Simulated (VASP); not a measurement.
# K (P4/nmm) in VASP: single point with PBEsol

Aim: the single point of K with PBEsol.

Everything below comes from runs of VASP 6.6.1. Logs are shortened: lines on timing, memory, paths and dates and some standing lists are left out, and cuts for length are marked.

## Step 1: Starting point

Symmetry: P4/nmm, No. 129, tetragonal system. Conventional cell: a = 5.981 Å, b = 5.981 Å, c = 4.229 Å, α = 90.00°, β = 90.00°, γ = 90.00°. K (site symmetry 4mm) is surrounded by 6 K at 4.23 to 4.25 Å.

This isn't the form of K at room conditions, which is bcc.

## Step 2: Single point, PBEsol

INCAR

```
SYSTEM = K
PREC = Accurate ; ENCUT = 520
EDIFF = 1E-6 ; ISMEAR = 1
SIGMA = 0.15 ; LREAL = .FALSE.
LASPH = .TRUE. ; NELM = 100
ALGO = Fast ; ISIF = 2
LWAVE = .FALSE. ; LCHARG = .TRUE.
GGA = PS ; LELF = .TRUE.
LVHAR = .TRUE. ; NBANDS = 16
```

KPOINTS

```
Automatic mesh
0
G
  10 6 6
  0 0 0
```

POSCAR

```
K
1.0
   -4.2290688688      0.0000000000      0.0000000000
    0.0000000000     -4.2290688688     -4.2290688688
    0.0000000000     -4.2290688688      4.2290688688
K
2
Direct
    0.0520209074      0.5000000000      0.5000000000
   -0.0520209074      0.0000000000      0.0000000000
```

Potentials or basis: VASP PAW PBE potentials, release 64 (K_sv).

On the command line:

```console
$ cat potpaw_PBE.64/K_sv/POTCAR > POTCAR
$ mpirun -np 1 vasp_std > vasp.out
```

OUTCAR:

```text
SYSTEM = K
   PREC = Accurate
   ENCUT = 520
   EDIFF = 1E-6
   ISMEAR = 1
   LREAL = .FALSE.
   LASPH = .TRUE.
   NELM = 100
   ISIF = 2
   GGA = PS

 ion  position               nearest neighbor table
   1  0.052  0.500  0.500-
   2  0.948  0.000  0.000-

  LATTYP: Found a simple tetragonal cell.
 ALAT       =     5.9808065505
 C/A-ratio  =     0.7071067812

  Lattice vectors:

 A1 = (   0.0000000000,  -4.2290688688,  -4.2290688688)
 A2 = (   0.0000000000,  -4.2290688688,   4.2290688688)
 A3 = (  -4.2290688688,   0.0000000000,   0.0000000000)

Analysis of symmetry for initial positions (statically):
=====================================================================
 Subroutine PRICEL returns:
 Original cell was already a primitive cell.

 Routine SETGRP: Setting up the symmetry group for a
 simple tetragonal supercell.

 Subroutine GETGRP returns: Found 16 space group operations
 (whereof  8 operations were pure point group operations)
 out of a pool of 16 trial point group operations.

The static configuration has the point symmetry C_4v.
 The point group associated with its full space group is D_4h.

Analysis of symmetry for dynamics (positions and initial velocities):
=====================================================================
 Subroutine PRICEL returns:
 Original cell was already a primitive cell.

 Routine SETGRP: Setting up the symmetry group for a
 simple tetragonal supercell.

 Subroutine GETGRP returns: Found 16 space group operations
 (whereof  8 operations were pure point group operations)
 out of a pool of 16 trial point group operations.

The dynamic configuration has the point symmetry C_4v.
 The point group associated with its full space group is D_4h.

 Subroutine INISYM returns: Found 16 space group operations
 (whereof  8 operations are pure point group operations),
 and found     1 'primitive' translations

----------------------------------------------------------------------------------------

                                     Primitive cell

  volume of cell :     151.2740

  direct lattice vectors                    reciprocal lattice vectors
    -4.229068869  0.000000000  0.000000000    -0.236458670  0.000000000  0.000000000
     0.000000000 -4.229068869 -4.229068869     0.000000000 -0.118229335 -0.118229335
     0.000000000 -4.229068869  4.229068869     0.000000000 -0.118229335  0.118229335

[... 83 lines left out ...]
   EDIFF  = 0.1E-05   stopping-criterion for ELM
   LREAL  =      F    real-space projection
   EDIFFG = 0.1E-04   stopping-criterion for IOM
   NSW    =      0    number of steps for IOM
   IBRION =     -1    ionic relax: 0-MD 1-quasi-New 2-CG
   NFREE  =      0    steps in history (QN), initial steepest desc. (CG)
   ISIF   =      2    stress and relaxation
   ISYM   =      2    0-nonsym 1-usesym 2-fastsym
   POTIM  = 0.5000    time-step for ionic-motion
   TEBEG  =    0.0;   TEEND  =   0.0 temperature during run
   PSTRESS=    0.0 pullay stress
   NELECT =      18.0000    total number of electrons
   NUPDOWN=      -1.0000    fix difference up-down
   EMIN   =  10.00;   EMAX   =-10.00  energy-range for DOS
   EFERMI =   0.00;   METHOD = LEGACY
   ISMEAR =     1;   SIGMA  =   0.15  broadening in eV -4-tet -1-fermi 0-gaus
   EFERMI_NEDOS =   21; number of points for ismear=-14 and -15
   IALGO  =     68    algorithm
   IMIX   =      4    mixing-type and parameters
     AMIX     =   0.40;   BMIX     =  1.00
     AMIX_MAG =   1.60;   BMIX_MAG =  1.00
  volume/ion in A,a.u.               =      75.64       510.42
  Fermi-wavevector in a.u.,A,eV,Ry     =   0.805213  1.521632  8.821587  0.648368
  Thomas-Fermi vector in A             =   1.913416
   LORBIT       =      0    0 simple, 1 ext, 2 COOP (PROOUT), +10 PAW based schemes
   GGA     = PS    functional components
   LHFCALC =     F    Hartree Fock is set to
   AEXX    =    0.0000 exact exchange contribution
   IVDW    =     0    specifies the selected vdW correction
   LEPSILON=     F    determine dielectric tensor
   LRPA    =     F    only Hartree local field effects (RPA)
 non-spin polarized calculation
 RMM-DIIS sequential band-by-band and
 Methfessel and Paxton  Order N= 1 SIGMA  =   0.15
  energy-cutoff  :      520.00
  volume of cell :      151.27
 maximum number of plane-waves:      4100
 NGX is ok and might be reduce to    32
   NGX = 15   NGY = 23   NGZ = 23

 number of electron      17.9999998 magnetization

 Free energy of the ion-electron system (eV)
  ---------------------------------------------------
  ext. energy  EPLUGINS =         0.00000000
  ---------------------------------------------------
  free energy    TOTEN  =        -2.06213626 eV

  energy without entropy =       -2.06249157  energy(sigma->0) =       -2.06225470

 E-fermi :  -0.2123     XC(G=0):  -5.6220

 val. band max:       -0.2305610103   @ k =   0.5000   0.0000   0.0000
 cond. band min:      -0.1636566031   @ k =   0.1000   0.3333   0.1667
 fundamental gap:      0.0669044072
 Fermi energy:        -0.2123320712

 k-point     1 :       0.0000    0.0000    0.0000
  band No.  band energies     occupation
      1     -32.3727      2.00000
      2     -32.3627      2.00000
      3     -15.9542      2.00000
      4     -15.9542      2.00000
      5     -15.8700      2.00000
      6     -15.8700      2.00000
[... 433 lines left out ...]
      3     -15.9611      2.00000
      4     -15.9611      2.00000
      5     -15.9027      2.00000
      6     -15.9027      2.00000
[... 8 lines left out ...]
     15       3.8237      0.00000
     16       3.8241      0.00000

 [... further k-points ...]

------------------------ aborting loop because EDIFF is reached ----------------------------------------

  FORCE on cell =-STRESS in cart. coord.  units (eV):
  Direction    XX          YY          ZZ          XY          YZ          ZX
  --------------------------------------------------------------------------------------
  -------------------------------------------------------------------------------------
  Total        0.0798722     -0.0577438     -0.0577438      0.0000000      0.0000000      0.0000000
  in kB        0.8459444     -0.6115780     -0.6115780      0.0000000      0.0000000      0.0000000
  external PRESSURE =      -0.1257372 kB  Pullay stress =       0.0000000 kB

 VOLUME and BASIS-vectors are now :
 -----------------------------------------------------------------------------
  energy-cutoff  :      520.00
  volume of cell :      151.27
      direct lattice vectors                 reciprocal lattice vectors
    -4.229068869  0.000000000  0.000000000    -0.236458670  0.000000000  0.000000000
     0.000000000 -4.229068869 -4.229068869     0.000000000 -0.118229335 -0.118229335
     0.000000000 -4.229068869  4.229068869     0.000000000 -0.118229335  0.118229335

 POSITION                                       TOTAL-FORCE (eV/Angst)
 -----------------------------------------------------------------------------------
     -0.22000     -4.22907      0.00000        -0.058413      0.000000      0.000000
     -4.00907      0.00000      0.00000         0.058413     -0.000000     -0.000000
 -----------------------------------------------------------------------------------
    total drift:                               -0.000000     -0.000000      0.000000

  FREE ENERGIE OF THE ION-ELECTRON SYSTEM (eV)
  ---------------------------------------------------
  free  energy   TOTEN  =        -2.0621362628 eV

  energy  without entropy=       -2.0624915650  energy(sigma->0) =       -2.06225470
```

stdout:

```text
POSCAR found type information on POSCAR K
 POSCAR found :  1 types and       2 ions
 scaLAPACK will be used
 -----------------------------------------------------------------------------
|                                                                             |
|                                                                             |
|     You enforced a specific xc type in the INCAR file but a different       |
|     I HOPE YOU KNOW WHAT YOU ARE DOING!                                     |
|                                                                             |
 -----------------------------------------------------------------------------

 LDA part: xc-table for (Slater+PW92), standard interpolation
 POSCAR, INCAR and KPOINTS ok, starting setup
 FFT: planning ... GRIDC
 FFT: planning ... GRID_SOFT
 FFT: planning ... GRID
 WAVECAR not read
 entering main loop
```

Wall time 2.2 min (1 thread of Intel Xeon Platinum 8259CL at 2.50GHz (Skylake/Cascade Lake), shared host); peak memory 0.31 GiB.

Results:

```yaml
Free_energy: -2.0621 eV
Pressure: 0.0 GPa
Largest_force: 0.058 eV/Å
Band_gap_on_the_k_mesh: none (metal or under the smearing width)
```

Forces on the atoms (eV/Å):
```
K   -0.058  0.000  0.000
K    0.058  0.000  0.000
```

Levels at points of the mesh, in eV from the Fermi level:
| k point | band 7 | band 8 | band 9 | band 10 | band 11 | band 12 |
| --- | --- | --- | --- | --- | --- | --- |
| (0.00, 0.00, 0.00) | -15.66 | -15.64 | -2.12 | 1.13 | 2.11 | 2.25 |
| (0.50, 0.00, 0.00) | -15.65 | -15.65 | -0.02 | 0.19 | 2.33 | 2.33 |
| (0.00, 0.50, 0.00) | -15.65 | -15.65 | -0.96 | -0.96 | 2.51 | 2.51 |
| (0.50, 0.50, 0.00) | -15.69 | -15.69 | 0.85 | 0.85 | 1.20 | 1.20 |
| (0.00, 0.50, 0.50) | -15.65 | -15.65 | -0.03 | -0.03 | 0.19 | 0.19 |
| (0.50, 0.50, 0.50) | -15.64 | -15.64 | 1.14 | 1.14 | 2.05 | 2.05 |

Caveat: the PAW data sets were made with another functional, which shifts forces and pressure a little.
